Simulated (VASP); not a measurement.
# LaPt2 (Fd-3m) in VASP: notebook

Runs on LaPt2. Level: r2SCAN. Tasks: single point.

Everything below comes from runs of VASP 6.6.1. Logs are shortened: lines on timing, memory, paths and dates and some standing lists are left out, and cuts for length are marked.

### 1 The cell of the first run

Symmetry: Fd-3m, No. 227, cubic system. Conventional cell: a = 7.822 Å, b = 7.822 Å, c = 7.822 Å, α = 90.00°, β = 90.00°, γ = 90.00°. Within 4.3 Å of La (site symmetry -43m) lie 12 Pt at 3.24 Å and 4 La at 3.39 Å. Within 3.6 Å of Pt (site symmetry -3m) lie 6 Pt at 2.77 Å and 6 La at 3.24 Å.

### 2 Single point, r2SCAN

Contents of POSCAR:

```
LaPt2
1.0
    0.0000000000      3.9109781100      3.9109781100
    3.9109781100      0.0000000000      3.9109781100
    3.9109781100      3.9109781100      0.0000000000
La Pt
2 4
Direct
    0.0000000000      0.0000000000      0.0000000000
    0.2500000000      0.2500000000      0.2500000000
    0.6250000000      0.6250000000      0.6250000000
    0.1250000000      0.6250000000      0.6250000000
    0.6250000000      0.6250000000      0.1250000000
    0.6250000000      0.1250000000      0.6250000000
```

Contents of INCAR.step1:

```
ALGO = Normal ; EDIFF = 1E-4
ENCUT = 520 ; GGA = PE
ISMEAR = -1 ; LASPH = T
LCHARG = F ; LREAL = F
LWAVE = T ; NBANDS = 40
NELM = 80 ; PREC = Accurate
SIGMA = 0.1
```

Contents of INCAR.step2:

```
ALGO = Normal ; EDIFF = 1E-6
ENCUT = 520 ; ISIF = 2
ISMEAR = -1 ; ISTART = 1
LASPH = T ; LCHARG = T
LELF = T ; LMIXTAU = T
LREAL = F ; LVHAR = T
LWAVE = F ; METAGGA = R2SCAN
NBANDS = 40 ; NELM = 80
PREC = Accurate ; SIGMA = 0.1
```

Contents of KPOINTS:

```
k-points
0
Gamma
  8 8 8
```

Potentials or basis: VASP PAW PBE potentials, release 64 (La, Pt).

Started as:

```bash
> cat potpaw_PBE.64/La/POTCAR potpaw_PBE.64/Pt/POTCAR > POTCAR
> cp INCAR.step1 INCAR
> mpirun -np 1 vasp_std > vasp.out
> cp INCAR.step2 INCAR
> mpirun -np 1 vasp_std > vasp.out
```

OUTCAR:

```text
EDIFF = 1E-6
   ENCUT = 520
   ISIF = 2
   ISMEAR = -1
   ISTART = 1
   LASPH = T
   LREAL = F
   METAGGA = R2SCAN
   NELM = 80
   PREC = Accurate

 ion  position               nearest neighbor table
   1  0.000  0.000  0.000-   4 3.24   6 3.24   4 3.24   5 3.24   3 3.24   4 3.24   6 3.24   5 3.24
                             5 3.24   6 3.24   3 3.24   3 3.24   2 3.39   2 3.39   2 3.39   2 3.39
   2  0.250  0.250  0.250-   4 3.24   6 3.24   5 3.24   3 3.24   4 3.24   6 3.24   4 3.24   5 3.24
                             5 3.24   6 3.24   3 3.24   3 3.24   1 3.39   1 3.39   1 3.39   1 3.39
   3  0.625  0.625  0.625-   4 2.77   5 2.77   6 2.77   5 2.77   6 2.77   4 2.77   1 3.24   2 3.24
                             1 3.24   2 3.24   1 3.24   2 3.24
   4  0.125  0.625  0.625-   3 2.77   5 2.77   6 2.77   3 2.77   5 2.77   6 2.77   1 3.24   2 3.24
                             2 3.24   1 3.24   2 3.24   1 3.24
   5  0.625  0.625  0.125-   3 2.77   3 2.77   4 2.77   6 2.77   6 2.77   4 2.77   1 3.24   2 3.24
                             1 3.24   2 3.24   1 3.24   2 3.24
   6  0.625  0.125  0.625-   3 2.77   5 2.77   3 2.77   4 2.77   5 2.77   4 2.77   1 3.24   2 3.24
                             1 3.24   2 3.24   1 3.24   2 3.24

  LATTYP: Found a face centered cubic cell.
 ALAT       =     7.8219562200

  Lattice vectors:

 A1 = (   0.0000000000,   3.9109781100,   3.9109781100)
 A2 = (   3.9109781100,   0.0000000000,   3.9109781100)
 A3 = (   3.9109781100,   3.9109781100,   0.0000000000)

Analysis of symmetry for initial positions (statically):
=====================================================================
 Subroutine PRICEL returns:
 Original cell was already a primitive cell.

 Routine SETGRP: Setting up the symmetry group for a
 face centered cubic supercell.

 Subroutine GETGRP returns: Found 48 space group operations
 (whereof 24 operations were pure point group operations)
 out of a pool of 48 trial point group operations.

The static configuration has the point symmetry T_d .
 The point group associated with its full space group is O_h .

Analysis of symmetry for dynamics (positions and initial velocities):
=====================================================================
 Subroutine PRICEL returns:
 Original cell was already a primitive cell.

 Routine SETGRP: Setting up the symmetry group for a
 face centered cubic supercell.

 Subroutine GETGRP returns: Found 48 space group operations
 (whereof 24 operations were pure point group operations)
 out of a pool of 48 trial point group operations.

The dynamic configuration has the point symmetry T_d .
 The point group associated with its full space group is O_h .

 Subroutine INISYM returns: Found 48 space group operations
 (whereof 24 operations are pure point group operations),
 and found     1 'primitive' translations

[... 105 lines left out ...]
   NSW    =      0    number of steps for IOM
   IBRION =     -1    ionic relax: 0-MD 1-quasi-New 2-CG
   NFREE  =      0    steps in history (QN), initial steepest desc. (CG)
   ISIF   =      2    stress and relaxation
   ISYM   =      2    0-nonsym 1-usesym 2-fastsym
   POTIM  = 0.5000    time-step for ionic-motion
   TEBEG  =    0.0;   TEEND  =   0.0 temperature during run
   PSTRESS=    0.0 pullay stress
   NELECT =      62.0000    total number of electrons
   NUPDOWN=      -1.0000    fix difference up-down
   EMIN   =  10.00;   EMAX   =-10.00  energy-range for DOS
   EFERMI =   0.00;   METHOD = LEGACY
   ISMEAR =    -1;   SIGMA  =   0.10  broadening in eV -4-tet -1-fermi 0-gaus
   EFERMI_NEDOS =   21; number of points for ismear=-14 and -15
   IALGO  =     38    algorithm
   IMIX   =      4    mixing-type and parameters
     AMIX     =   0.40;   BMIX     =  1.00
     AMIX_MAG =   1.60;   BMIX_MAG =  1.00
  volume/ion in A,a.u.               =      19.94       134.56
  Fermi-wavevector in a.u.,A,eV,Ry     =   1.314952  2.484900 23.525829  1.729100
  Thomas-Fermi vector in A             =   2.445169
   LORBIT       =      0    0 simple, 1 ext, 2 COOP (PROOUT), +10 PAW based schemes
   METAGGA = R2SCAN    functional components
   LHFCALC =     F    Hartree Fock is set to
   AEXX    =    0.0000 exact exchange contribution
   IVDW    =     0    specifies the selected vdW correction
   LEPSILON=     F    determine dielectric tensor
   LRPA    =     F    only Hartree local field effects (RPA)
 non-spin polarized calculation
  energy-cutoff  :      520.00
  volume of cell :      119.64
 maximum number of plane-waves:      3250
 NGX is ok and might be reduce to    42
   NGX = 21   NGY = 21   NGZ = 21

 number of electron      61.9999995 magnetization

 Free energy of the ion-electron system (eV)
  ---------------------------------------------------
  ext. energy  EPLUGINS =         0.00000000
  ---------------------------------------------------
  free energy    TOTEN  =      -272.54954319 eV

  energy without entropy =     -272.47244737  energy(sigma->0) =     -272.51099528

 E-fermi :  10.9125     XC(G=0): -12.9440

 val. band max:       10.8724743480   @ k =   0.5000   0.1250   0.0000
 cond. band min:      10.9252917935   @ k =   0.0000   0.0000   0.0000
 fundamental gap:      0.0528174455
 Fermi energy:        10.9125142104

 k-point     1 :       0.0000    0.0000    0.0000
  band No.  band energies     occupation
      1     -23.3013      2.00000
      2     -22.8900      2.00000
      3      -6.9703      2.00000
      4      -6.9703      2.00000
      5      -6.9703      2.00000
      6      -6.1181      2.00000
[... 1021 lines left out ...]
     39      13.0504      0.00000
     40      13.1256      0.00000

 [... further k-points ...]
[... 5 lines left out ...]
  --------------------------------------------------------------------------------------
  -------------------------------------------------------------------------------------
  Total       -0.0085894     -0.0085894     -0.0085894      0.0000000      0.0000000     -0.0000000
  in kB       -0.1150242     -0.1150242     -0.1150242      0.0000000      0.0000000     -0.0000000
  external PRESSURE =      -0.1150242 kB  Pullay stress =       0.0000000 kB

 VOLUME and BASIS-vectors are now :
 -----------------------------------------------------------------------------
  energy-cutoff  :      520.00
  volume of cell :      119.64
      direct lattice vectors                 reciprocal lattice vectors
     0.000000000  3.910978110  3.910978110    -0.127845257  0.127845257  0.127845257
     3.910978110  0.000000000  3.910978110     0.127845257 -0.127845257  0.127845257
     3.910978110  3.910978110  0.000000000     0.127845257  0.127845257 -0.127845257

 POSITION                                       TOTAL-FORCE (eV/Angst)
 -----------------------------------------------------------------------------------
      0.00000      0.00000      0.00000         0.000000      0.000000      0.000000
      1.95549      1.95549      1.95549        -0.000000     -0.000000     -0.000000
      4.88872      4.88872      4.88872         0.000000      0.000000      0.000000
      4.88872      2.93323      2.93323         0.000000      0.000000      0.000000
      2.93323      2.93323      4.88872         0.000000      0.000000      0.000000
      2.93323      4.88872      2.93323         0.000000      0.000000      0.000000
 -----------------------------------------------------------------------------------
    total drift:                                0.000000      0.000000      0.000000

  FREE ENERGIE OF THE ION-ELECTRON SYSTEM (eV)
  ---------------------------------------------------
  free  energy   TOTEN  =      -272.5495431918 eV

  energy  without entropy=     -272.4724473689  energy(sigma->0) =     -272.51099528
```

Run time: 9.4 min. Hardware: 1 thread of Intel Xeon Platinum 8488C (Sapphire Rapids), shared host; peak memory 0.37 GiB.

Results:

| Item | Value |
| --- | --- |
| Free energy | -272.5495 eV |
| Pressure | 0.0 GPa |
| Band gap on the k mesh | zero (bands 31 and 32 overlap by 0.54 eV) |

Levels at points of the mesh, in eV from the Fermi level:
```csv
k point,band 27,band 28,band 29,band 30,band 31,band 32,band 33,band 34,band 35,band 36
"(0.00, 0.00, 0.00)",-1.52,-1.52,0.01,0.01,0.01,0.17,0.17,0.17,0.27,1.96
"(0.50, 0.00, 0.00)",-2.29,-1.82,-1.82,0.10,0.10,0.17,0.37,1.62,1.62,1.72
"(0.50, 0.50, 0.00)",-2.05,-2.05,-2.01,-2.01,0.21,0.21,1.23,1.23,1.73,1.73
```

Caveat: the PAW data sets were made with another functional, which shifts forces and pressure a little; spin-orbit coupling is left out, which moves the levels of the heavy elements.

### 3 Single point, r2SCAN

This run uses another cell than the first one, of 20.34 Å³/atom.

POSCAR, as its differences from that of step 2:

```diff
@@ -2,5 +2,5 @@
 1.0
-    0.0000000000      3.9109781100      3.9109781100
-    3.9109781100      0.0000000000      3.9109781100
-    3.9109781100      3.9109781100      0.0000000000
+    0.0000000000      3.9368793800      3.9368793800
+    3.9368793800      0.0000000000      3.9368793800
+    3.9368793800      3.9368793800      0.0000000000
 La Pt
```

Contents of INCAR.step1:

```
ALGO = Normal
EDIFF = 1E-4
ENCUT = 520
GGA = PE
ISMEAR = -1
LASPH = True
LCHARG = False
LREAL = False
LWAVE = True
NBANDS = 40
NELM = 100
PREC = Accurate
SIGMA = 0.1
```

Contents of INCAR.step2:

```
ALGO = Normal
EDIFF = 1E-6
ENCUT = 520
ISIF = 2
ISMEAR = -1
ISTART = 1
LASPH = True
LCHARG = True
LELF = True
LMIXTAU = True
LREAL = False
LVHAR = True
LWAVE = False
METAGGA = R2SCAN
NBANDS = 40
NELM = 100
PREC = Accurate
SIGMA = 0.1
```

KPOINTS is that of step 2.

Potentials or basis: VASP PAW PBE potentials, release 64 (La, Pt).

Started as:

```bash
> cat potpaw_PBE.64/La/POTCAR potpaw_PBE.64/Pt/POTCAR > POTCAR
> cp INCAR.step1 INCAR
> mpirun -np 1 vasp_std > vasp.out
> cp INCAR.step2 INCAR
> mpirun -np 1 vasp_std > vasp.out
```

Run time: 10 min. Hardware: 1 thread of Intel Xeon Platinum 8488C (Sapphire Rapids), shared host; peak memory 0.37 GiB.

The run converged. Its results:

- Free energy: -272.5278 eV
- Pressure: -3.0 GPa
- Band gap on the k mesh: zero (bands 31 and 32 overlap by 0.52 eV)

Levels at points of the mesh, in eV from the Fermi level:
```
           k point  band 28  band 29  band 30  band 31  band 32  band 33  band 34  band 35
(0.00, 0.00, 0.00)    -1.46     0.01     0.01     0.01     0.14     0.14     0.14     0.30
(0.50, 0.00, 0.00)    -1.78    -1.78     0.13     0.13     0.14     0.37     1.57     1.57
(0.50, 0.50, 0.00)    -2.00    -1.96    -1.96     0.19     0.19     1.21     1.21     1.70
```

Caveat: the PAW data sets were made with another functional, which shifts forces and pressure a little; spin-orbit coupling is left out, which moves the levels of the heavy elements.

### 4 Single point, r2SCAN

This run uses another cell than the first one, of 20.74 Å³/atom.

POSCAR, as its differences from that of step 3:

```diff
@@ -2,5 +2,5 @@
 1.0
-    0.0000000000      3.9368793800      3.9368793800
-    3.9368793800      0.0000000000      3.9368793800
-    3.9368793800      3.9368793800      0.0000000000
+    0.0000000000      3.9624442500      3.9624442500
+    3.9624442500      0.0000000000      3.9624442500
+    3.9624442500      3.9624442500      0.0000000000
 La Pt
```

Contents of INCAR.step1:

```
SYSTEM = LaPt2
PREC = Accurate
ENCUT = 520
ISMEAR = -1
SIGMA = 0.1
LREAL = .False.
LASPH = .True.
NELM = 100
NBANDS = 40
GGA = PE
ALGO = Normal
EDIFF = 1E-4
LWAVE = .True.
LCHARG = .False.
```

Contents of INCAR.step2:

```
SYSTEM = LaPt2
PREC = Accurate
ENCUT = 520
EDIFF = 1E-7
ISMEAR = -1
SIGMA = 0.1
LREAL = .False.
LASPH = .True.
NELM = 100
ALGO = Normal
ISIF = 2
LWAVE = .False.
LCHARG = .False.
METAGGA = R2SCAN
LMIXTAU = .True.
NBANDS = 40
ISTART = 1
```

Contents of KPOINTS:

```
regular mesh
0
Gamma
  8 8 8
  0 0 0
```

Started as:

```bash
> cat potpaw_PBE.64/La/POTCAR potpaw_PBE.64/Pt/POTCAR > POTCAR
> cp INCAR.step1 INCAR
> mpirun -np 1 vasp_std > vasp.out
> cp INCAR.step2 INCAR
> mpirun -np 1 vasp_std > vasp.out
```

It took 10 min on 1 thread of Intel Xeon Platinum 8488C (Sapphire Rapids), shared host; peak memory 0.37 GiB.

Results (log left out):

| Property | Result |
| --- | --- |
| Free energy | -272.4646 eV |
| Pressure | -5.6 GPa |
| Band gap on the k mesh | zero (bands 31 and 32 overlap by 0.49 eV) |

Levels at points of the mesh, in eV from the Fermi level:
| k point | band 29 | band 30 | band 31 | band 32 | band 33 | band 34 |
| --- | --- | --- | --- | --- | --- | --- |
| (0.00, 0.00, 0.00) | 0.01 | 0.01 | 0.01 | 0.12 | 0.12 | 0.12 |
| (0.50, 0.00, 0.00) | -1.75 | 0.12 | 0.15 | 0.15 | 0.37 | 1.53 |
| (0.50, 0.50, 0.00) | -1.92 | -1.92 | 0.18 | 0.18 | 1.19 | 1.19 |

Caveat: the cell stands under tension; the PAW data sets were made with another functional, which shifts forces and pressure a little; spin-orbit coupling is left out, which moves the levels of the heavy elements.

### 5 Single point, r2SCAN

This run uses another cell than the first one, of 21.14 Å³/atom.

POSCAR, as its differences from that of step 4:

```diff
@@ -2,5 +2,5 @@
 1.0
-    0.0000000000      3.9624442500      3.9624442500
-    3.9624442500      0.0000000000      3.9624442500
-    3.9624442500      3.9624442500      0.0000000000
+    0.0000000000      3.9876834200      3.9876834200
+    3.9876834200      0.0000000000      3.9876834200
+    3.9876834200      3.9876834200      0.0000000000
 La Pt
```

Contents of INCAR.step1:

```
PREC     = Accurate       # precision mode
ENCUT    = 520            # plane-wave cutoff, eV
ISMEAR   = -1             # smearing method
SIGMA    = 0.1            # smearing width, eV
LREAL    = F              # projectors in reciprocal space
LASPH    = T              # aspherical terms in the spheres
NELM     = 100            # most SCF steps
NBANDS   = 40             # bands
GGA      = PE             # functional
ALGO     = Normal         # electronic algorithm
EDIFF    = 1E-4           # SCF threshold, eV
LWAVE    = T              # write WAVECAR
LCHARG   = F              # write CHGCAR
```

Contents of INCAR.step2:

```
PREC     = Accurate       # precision mode
ENCUT    = 520            # plane-wave cutoff, eV
EDIFF    = 1E-7           # SCF threshold, eV
ISMEAR   = -1             # smearing method
SIGMA    = 0.1            # smearing width, eV
LREAL    = F              # projectors in reciprocal space
LASPH    = T              # aspherical terms in the spheres
NELM     = 100            # most SCF steps
ALGO     = Normal         # electronic algorithm
ISIF     = 2              # what is computed and relaxed
LWAVE    = F              # write WAVECAR
LCHARG   = F              # write CHGCAR
METAGGA  = R2SCAN         # meta-GGA
LMIXTAU  = T            
NBANDS   = 40             # bands
ISTART   = 1
```

Contents of KPOINTS:

```
Automatic mesh
0
Gamma
  8 8 8
```

Started as:

```bash
> cat potpaw_PBE.64/La/POTCAR potpaw_PBE.64/Pt/POTCAR > POTCAR
> cp INCAR.step1 INCAR
> mpirun -np 1 vasp_std > vasp.out
> cp INCAR.step2 INCAR
> mpirun -np 1 vasp_std > vasp.out
```

Wall time 12 min (1 thread of Intel Xeon Platinum 8488C (Sapphire Rapids), shared host); peak memory 0.37 GiB.

It converged, with:

- Free energy: -272.3646 eV
- Pressure: -7.9 GPa
- Band gap on the k mesh: zero (bands 31 and 32 overlap by 0.48 eV)

Levels at points of the mesh, in eV from the Fermi level:
| k point | band 29 | band 30 | band 31 | band 32 | band 33 | band 34 |
| --- | --- | --- | --- | --- | --- | --- |
| (0.00, 0.00, 0.00) | 0.02 | 0.02 | 0.02 | 0.10 | 0.10 | 0.10 |
| (0.50, 0.00, 0.00) | -1.71 | 0.10 | 0.18 | 0.18 | 0.38 | 1.49 |
| (0.50, 0.50, 0.00) | -1.88 | -1.88 | 0.17 | 0.17 | 1.16 | 1.16 |

Caveat: the cell stands under tension; the PAW data sets were made with another functional, which shifts forces and pressure a little; spin-orbit coupling is left out, which moves the levels of the heavy elements.

### 6 Summary

| cell | gap on the mesh (eV) | pressure (GPa) |
| --- | --- | --- |
| a = 5.531 Å, angles 60.0°, 6 atoms | none | 0.0 |
| a = 5.568 Å, angles 60.0°, 6 atoms | none | -3.0 |
| a = 5.604 Å, angles 60.0°, 6 atoms | none | -5.6 |
| a = 5.639 Å, angles 60.0°, 6 atoms | none | -7.9 |

Alike in all rows: task single point; level r2SCAN; potentials or basis VASP PAW PBE potentials, release 64 (La, Pt); no spin polarisation; k mesh 8 × 8 × 8; cutoff (eV) 520; smearing fermi-dirac 0.1 eV.

Caveats: the PAW data sets were made with another functional, which shifts forces and pressure a little; spin-orbit coupling is left out, which moves the levels of the heavy elements; the cell stands under tension (at least some runs).

Absolute energies hang on the potentials; compare differences alone.

The gap in the log of VASP goes by the Fermi energy; the results here count the filled bands.